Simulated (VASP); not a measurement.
# LiRh (P-6m2) in VASP: single point with r2SCAN

Aim: the single point of LiRh with r2SCAN.

Everything below comes from runs of VASP 6.6.1. Logs are shortened: lines on timing, memory, paths and dates and some standing lists are left out, and cuts for length are marked.

## Step 1: The cell of the first run

Symmetry: P-6m2, No. 187, hexagonal system. Conventional cell: a = 2.643 Å, b = 2.643 Å, c = 4.326 Å, α = 90.00°, β = 90.00°, γ = 120.00°. Li (site symmetry -6m2) has 6 Li at 2.64 Å and 6 Rh at 2.65 Å within 3.5 Å. Within 3.5 Å of Rh (site symmetry -6m2) lie 6 Rh at 2.64 Å and 6 Li at 2.65 Å.

## Step 2: Single point, r2SCAN

POSCAR

```
LiRh
1.0
    2.6425237479      0.0000000000      0.0000000000
   -1.3212618740      2.2884926958      0.0000000000
    0.0000000000      0.0000000000      4.3259891195
Li Rh
1 1
Direct
    0.0000000000      0.0000000000      0.5000000000
    0.6666666667      0.3333333333      0.0000000000
```

INCAR.step1

```
SYSTEM = LiRh
PREC = Accurate
ENCUT = 520
ISMEAR = 1
SIGMA = 0.25
LREAL = .False.
LASPH = .True.
NELM = 100
NBANDS = 16
GGA = PE
ALGO = Normal
EDIFF = 1E-4
LWAVE = .True.
LCHARG = .False.
```

INCAR.step2

```
SYSTEM = LiRh
PREC = Accurate
ENCUT = 520
EDIFF = 1E-6
ISMEAR = 1
SIGMA = 0.25
LREAL = .False.
LASPH = .True.
NELM = 100
ALGO = Normal
ISIF = 2
LWAVE = .False.
LCHARG = .False.
METAGGA = R2SCAN
LMIXTAU = .True.
NBANDS = 16
ISTART = 1
```

KPOINTS

```
Automatic mesh
0
Gamma
  27 27 14
  0 0 0
```

Potentials or basis: VASP PAW PBE potentials, release 64 (Li_sv, Rh_pv).

Run with:

```sh
cat potpaw_PBE.64/Li_sv/POTCAR potpaw_PBE.64/Rh_pv/POTCAR > POTCAR
cp INCAR.step1 INCAR
mpirun -np 1 vasp_std > vasp.out
cp INCAR.step2 INCAR
mpirun -np 1 vasp_std > vasp.out
```

OUTCAR:

```text
SYSTEM = LiRh
   PREC = Accurate
   ENCUT = 520
   EDIFF = 1E-6
   ISMEAR = 1
   LREAL = .False.
   LASPH = .True.
   NELM = 100
   ISIF = 2
   METAGGA = R2SCAN
   ISTART = 1

 ion  position               nearest neighbor table
   1  0.000  0.000  0.500-   2 2.65   2 2.65   2 2.65   2 2.65   2 2.65   2 2.65
   2  0.667  0.333  0.000-   1 2.65   1 2.65   1 2.65   1 2.65   1 2.65   1 2.65

  LATTYP: Found a hexagonal cell.
 ALAT       =     2.6425237479
 C/A-ratio  =     1.6370672630

  Lattice vectors:

 A1 = (   2.6425237479,   0.0000000000,   0.0000000000)
 A2 = (  -1.3212618740,   2.2884926958,   0.0000000000)
 A3 = (   0.0000000000,   0.0000000000,   4.3259891195)

Analysis of symmetry for initial positions (statically):
=====================================================================
 Subroutine PRICEL returns:
 Original cell was already a primitive cell.

 Routine SETGRP: Setting up the symmetry group for a
 hexagonal supercell.

 Subroutine GETGRP returns: Found 12 space group operations
 (whereof 12 operations were pure point group operations)
 out of a pool of 24 trial point group operations.

The static configuration has the point symmetry D_3h.

Analysis of symmetry for dynamics (positions and initial velocities):
=====================================================================
 Subroutine PRICEL returns:
 Original cell was already a primitive cell.

 Routine SETGRP: Setting up the symmetry group for a
 hexagonal supercell.

 Subroutine GETGRP returns: Found 12 space group operations
 (whereof 12 operations were pure point group operations)
 out of a pool of 24 trial point group operations.

The dynamic configuration has the point symmetry D_3h.

 Subroutine INISYM returns: Found 12 space group operations
 (whereof 12 operations are pure point group operations),
 and found     1 'primitive' translations

----------------------------------------------------------------------------------------

                                     Primitive cell

  volume of cell :      26.1610

  direct lattice vectors                    reciprocal lattice vectors
     2.642523748  0.000000000  0.000000000     0.378426117  0.218484420  0.000000000
    -1.321261874  2.288492696  0.000000000     0.000000000  0.436968841  0.000000000
     0.000000000  0.000000000  4.325989119     0.000000000  0.000000000  0.231161007

  length of vectors
     2.642523748  2.642523748  4.325989119     0.436968841  0.436968841  0.231161007

  position of ions in fractional coordinates (direct lattice)
     0.000000000  0.000000000  0.500000000
     0.666666667  0.333333333  0.000000000

  ion indices of the primitive-cell ions
   primitive index   ion index
                 1           1
                 2           2

----------------------------------------------------------------------------------------

 KPOINTS: Automatic mesh

Automatic generation of k-mesh.
 Grid dimensions read from file:
 generate k-points for:   27   27   14

 Generating k-lattice:

  Cartesian coordinates                     Fractional coordinates (reciprocal lattice)
     0.014015782  0.008092016  0.000000000     0.037037037  0.000000000  0.000000000
     0.000000000  0.016184031  0.000000000     0.000000000  0.037037037  0.000000000
     0.000000000  0.000000000  0.016511500     0.000000000  0.000000000  0.071428571

  Length of vectors
     0.016184031  0.016184031  0.016511500

  Shift w.r.t. Gamma in fractional coordinates (k-lattice)
     0.000000000  0.000000000  0.000000000

 Subroutine IBZKPT returns following result:
 ===========================================

 Found    600 irreducible k-points:

 Following reciprocal coordinates:
            Coordinates               Weight
  0.000000  0.000000  0.000000      1.000000
  0.037037  0.000000  0.000000      6.000000
  0.074074  0.000000  0.000000      6.000000
  0.111111  0.000000  0.000000      6.000000
  0.148148 -0.000000  0.000000      6.000000
  0.185185 -0.000000  0.000000      6.000000
[... 16 lines left out ...]
  0.333333  0.037037  0.000000     12.000000
  0.370370  0.037037  0.000000     12.000000
 [... further k-points ...]
   k-points           NKPTS =    600   k-points in BZ     NKDIM =    600   number of bands    NBANDS=     16
   number of dos      NEDOS =    301   number of ions     NIONS =      2
   total plane-waves  NPLWV =  12800
   dimension x,y,z NGX =    20 NGY =   20 NGZ =   32
   dimension x,y,z NGXF=    40 NGYF=   40 NGZF=   64
   ions per type =               1   1
   NGX,Y,Z   is equivalent  to a cutoff of  12.58, 12.58, 12.30 a.u.
   NGXF,Y,Z  is equivalent  to a cutoff of  25.16, 25.16, 24.59 a.u.
 SYSTEM =  LiRh
   PREC   = accura    normal or accurate (medium, high low for compatibility)
   ISTART =      1    job   : 0-new  1-cont  2-samecut
   ICHARG =      0    charge: 1-file 2-atom 10-const
   ISPIN  =      1    spin polarized calculation?
   LNONCOLLINEAR =      F non collinear calculations
   LSORBIT =      F    spin-orbit coupling
   LASPH  =      T    aspherical Exc in radial PAW
   ENCUT  =  520.0 eV  38.22 Ry    6.18 a.u.   4.91  4.91  8.04*2*pi/ulx,y,z
   NELM   =    100;   NELMIN=  2; NELMDL=  0     # of ELM steps
   EDIFF  = 0.1E-05   stopping-criterion for ELM
   LREAL  =      F    real-space projection
   EDIFFG = 0.1E-04   stopping-criterion for IOM
   NSW    =      0    number of steps for IOM
   IBRION =     -1    ionic relax: 0-MD 1-quasi-New 2-CG
   NFREE  =      0    steps in history (QN), initial steepest desc. (CG)
   ISIF   =      2    stress and relaxation
   ISYM   =      2    0-nonsym 1-usesym 2-fastsym
   POTIM  = 0.5000    time-step for ionic-motion
   TEBEG  =    0.0;   TEEND  =   0.0 temperature during run
   PSTRESS=    0.0 pullay stress
   NELECT =      18.0000    total number of electrons
   NUPDOWN=      -1.0000    fix difference up-down
   EMIN   =  10.00;   EMAX   =-10.00  energy-range for DOS
   EFERMI =   0.00;   METHOD = LEGACY
   ISMEAR =     1;   SIGMA  =   0.25  broadening in eV -4-tet -1-fermi 0-gaus
   EFERMI_NEDOS =   21; number of points for ismear=-14 and -15
   IALGO  =     38    algorithm
   IMIX   =      4    mixing-type and parameters
     AMIX     =   0.40;   BMIX     =  1.00
     AMIX_MAG =   1.60;   BMIX_MAG =  1.00
  volume/ion in A,a.u.               =      13.08        88.27
  Fermi-wavevector in a.u.,A,eV,Ry     =   1.445266  2.731156 28.419756  2.088793
  Thomas-Fermi vector in A             =   2.563467
   LORBIT       =      0    0 simple, 1 ext, 2 COOP (PROOUT), +10 PAW based schemes
   METAGGA = R2SCAN    functional components
   LHFCALC =     F    Hartree Fock is set to
   AEXX    =    0.0000 exact exchange contribution
   IVDW    =     0    specifies the selected vdW correction
   LEPSILON=     F    determine dielectric tensor
   LRPA    =     F    only Hartree local field effects (RPA)
 non-spin polarized calculation
 Methfessel and Paxton  Order N= 1 SIGMA  =   0.25
  energy-cutoff  :      520.00
  volume of cell :       26.16
 maximum number of plane-waves:       744
 NGX is ok and might be reduce to    20
   NGX =  9   NGY =  9   NGZ = 17

 number of electron      18.0000010 magnetization

 Free energy of the ion-electron system (eV)
  ---------------------------------------------------
  ext. energy  EPLUGINS =         0.00000000
  ---------------------------------------------------
  free energy    TOTEN  =       -26.89443354 eV

  energy without entropy =      -26.88993057  energy(sigma->0) =      -26.89293255

 E-fermi :   6.6352     XC(G=0): -12.1530

 val. band max:        6.6348579032   @ k =   0.3704  -0.0000   0.2143
 cond. band min:       6.6353587818   @ k =   0.1852   0.0370   0.0714
 fundamental gap:      0.0005008786
 Fermi energy:         6.6352297224

 k-point     1 :       0.0000    0.0000    0.0000
  band No.  band energies     occupation
      1     -40.4838      2.00000
      2     -40.4419      2.00000
      3     -40.4419      2.00000
      4     -40.3650      2.00000
      5       0.4445      2.00000
      6       2.8427      2.00000
[... 8 lines left out ...]
     15      26.7943      0.00000
     16      26.7952      0.00000

 k-point     2 :       0.0370    0.0000    0.0000
  band No.  band energies     occupation
      1     -40.4824      2.00000
      2     -40.4528      2.00000
      3     -40.4443      2.00000
      4     -40.3633      2.00000
      5       0.4980      2.00000
      6       2.8636      2.00000
[... 8 lines left out ...]
     15      26.4846      0.00000
     16      26.5169      0.00000

 k-point     3 :       0.0741    0.0000    0.0000
  band No.  band energies     occupation
      1     -40.4837      2.00000
      2     -40.4782      2.00000
      3     -40.4512      2.00000
      4     -40.3594      2.00000
      5       0.6555      2.00000
      6       2.9253      2.00000
[... 8 lines left out ...]
     15      25.8869      0.00000
     16      25.9692      0.00000

 k-point     4 :       0.1111    0.0000    0.0000
  band No.  band energies     occupation
      1     -40.5319      2.00000
      2     -40.4714      2.00000
      3     -40.4622      2.00000
      4     -40.3544      2.00000
      5       0.9061      2.00000
      6       3.0233      2.00000
[... 8 lines left out ...]
     15      25.1482      0.00000
     16      26.0632      0.00000
[... 324 lines left out ...]
 k-point    22 :       0.2963    0.0370    0.0000
  band No.  band energies     occupation
      1     -40.9522      2.00000
      2     -40.5671      2.00000
      3     -40.4091      2.00000
      4     -40.3177      2.00000
      5       2.0523      2.00000
      6       3.5245      2.00000
[... 8 lines left out ...]
     15      23.1350      0.00000
     16      25.0615      0.00000

 k-point    23 :       0.3333    0.0370    0.0000
  band No.  band energies     occupation
      1     -41.0219      2.00000
      2     -40.5847      2.00000
      3     -40.3984      2.00000
      4     -40.3118      2.00000
      5       1.9272      2.00000
      6       3.2954      2.00000
[... 8 lines left out ...]
     15      22.2048      0.00000
     16      24.8701      0.00000

 k-point    24 :       0.3704    0.0370    0.0000
  band No.  band energies     occupation
      1     -41.0801      2.00000
      2     -40.5994      2.00000
      3     -40.3895      2.00000
      4     -40.3068      2.00000
      5       1.7997      2.00000
      6       3.1149      2.00000
[... 8 lines left out ...]
     15      21.3604      0.00000
     16      23.8778      0.00000

 [... further k-points ...]

------------------------ aborting loop because EDIFF is reached ----------------------------------------

  FORCE on cell =-STRESS in cart. coord.  units (eV):
  Direction    XX          YY          ZZ          XY          YZ          ZX
  --------------------------------------------------------------------------------------
  -------------------------------------------------------------------------------------
  Total        0.0582289      0.0582289      0.0203394     -0.0000000      0.0000000     -0.0000000
  in kB        3.5661166      3.5661166      1.2456441     -0.0000000      0.0000000     -0.0000000
  external PRESSURE =       2.7926258 kB  Pullay stress =       0.0000000 kB

 VOLUME and BASIS-vectors are now :
 -----------------------------------------------------------------------------
  energy-cutoff  :      520.00
  volume of cell :       26.16
      direct lattice vectors                 reciprocal lattice vectors
     2.642523748  0.000000000  0.000000000     0.378426117  0.218484420  0.000000000
    -1.321261874  2.288492696  0.000000000     0.000000000  0.436968841  0.000000000
     0.000000000  0.000000000  4.325989119     0.000000000  0.000000000  0.231161007

 POSITION                                       TOTAL-FORCE (eV/Angst)
 -----------------------------------------------------------------------------------
      0.00000      0.00000      2.16299        -0.000000      0.000000      0.000000
      1.32126      0.76283      0.00000         0.000000     -0.000000      0.000000
 -----------------------------------------------------------------------------------
    total drift:                                0.000000     -0.000000      0.000000

  FREE ENERGIE OF THE ION-ELECTRON SYSTEM (eV)
  ---------------------------------------------------
  free  energy   TOTEN  =       -26.8944335409 eV

  energy  without entropy=      -26.8899305682  energy(sigma->0) =      -26.89293255
```

It took 14 min on 1 thread of Intel Xeon Platinum 8259CL at 2.50GHz (Skylake/Cascade Lake), shared host; peak memory 0.34 GiB.

Results:

| Item | Value |
| --- | --- |
| Free energy | -26.8944 eV |
| Band gap on the k mesh | zero (bands 9 and 10 overlap by 1.83 eV) |

Caveat: the cutoff is under 1.25 times the usual one of these potentials, so pressure, stress and relaxed cells hold a basis-set (Pulay) error; the PAW data sets were made with another functional, which shifts forces and pressure a little.
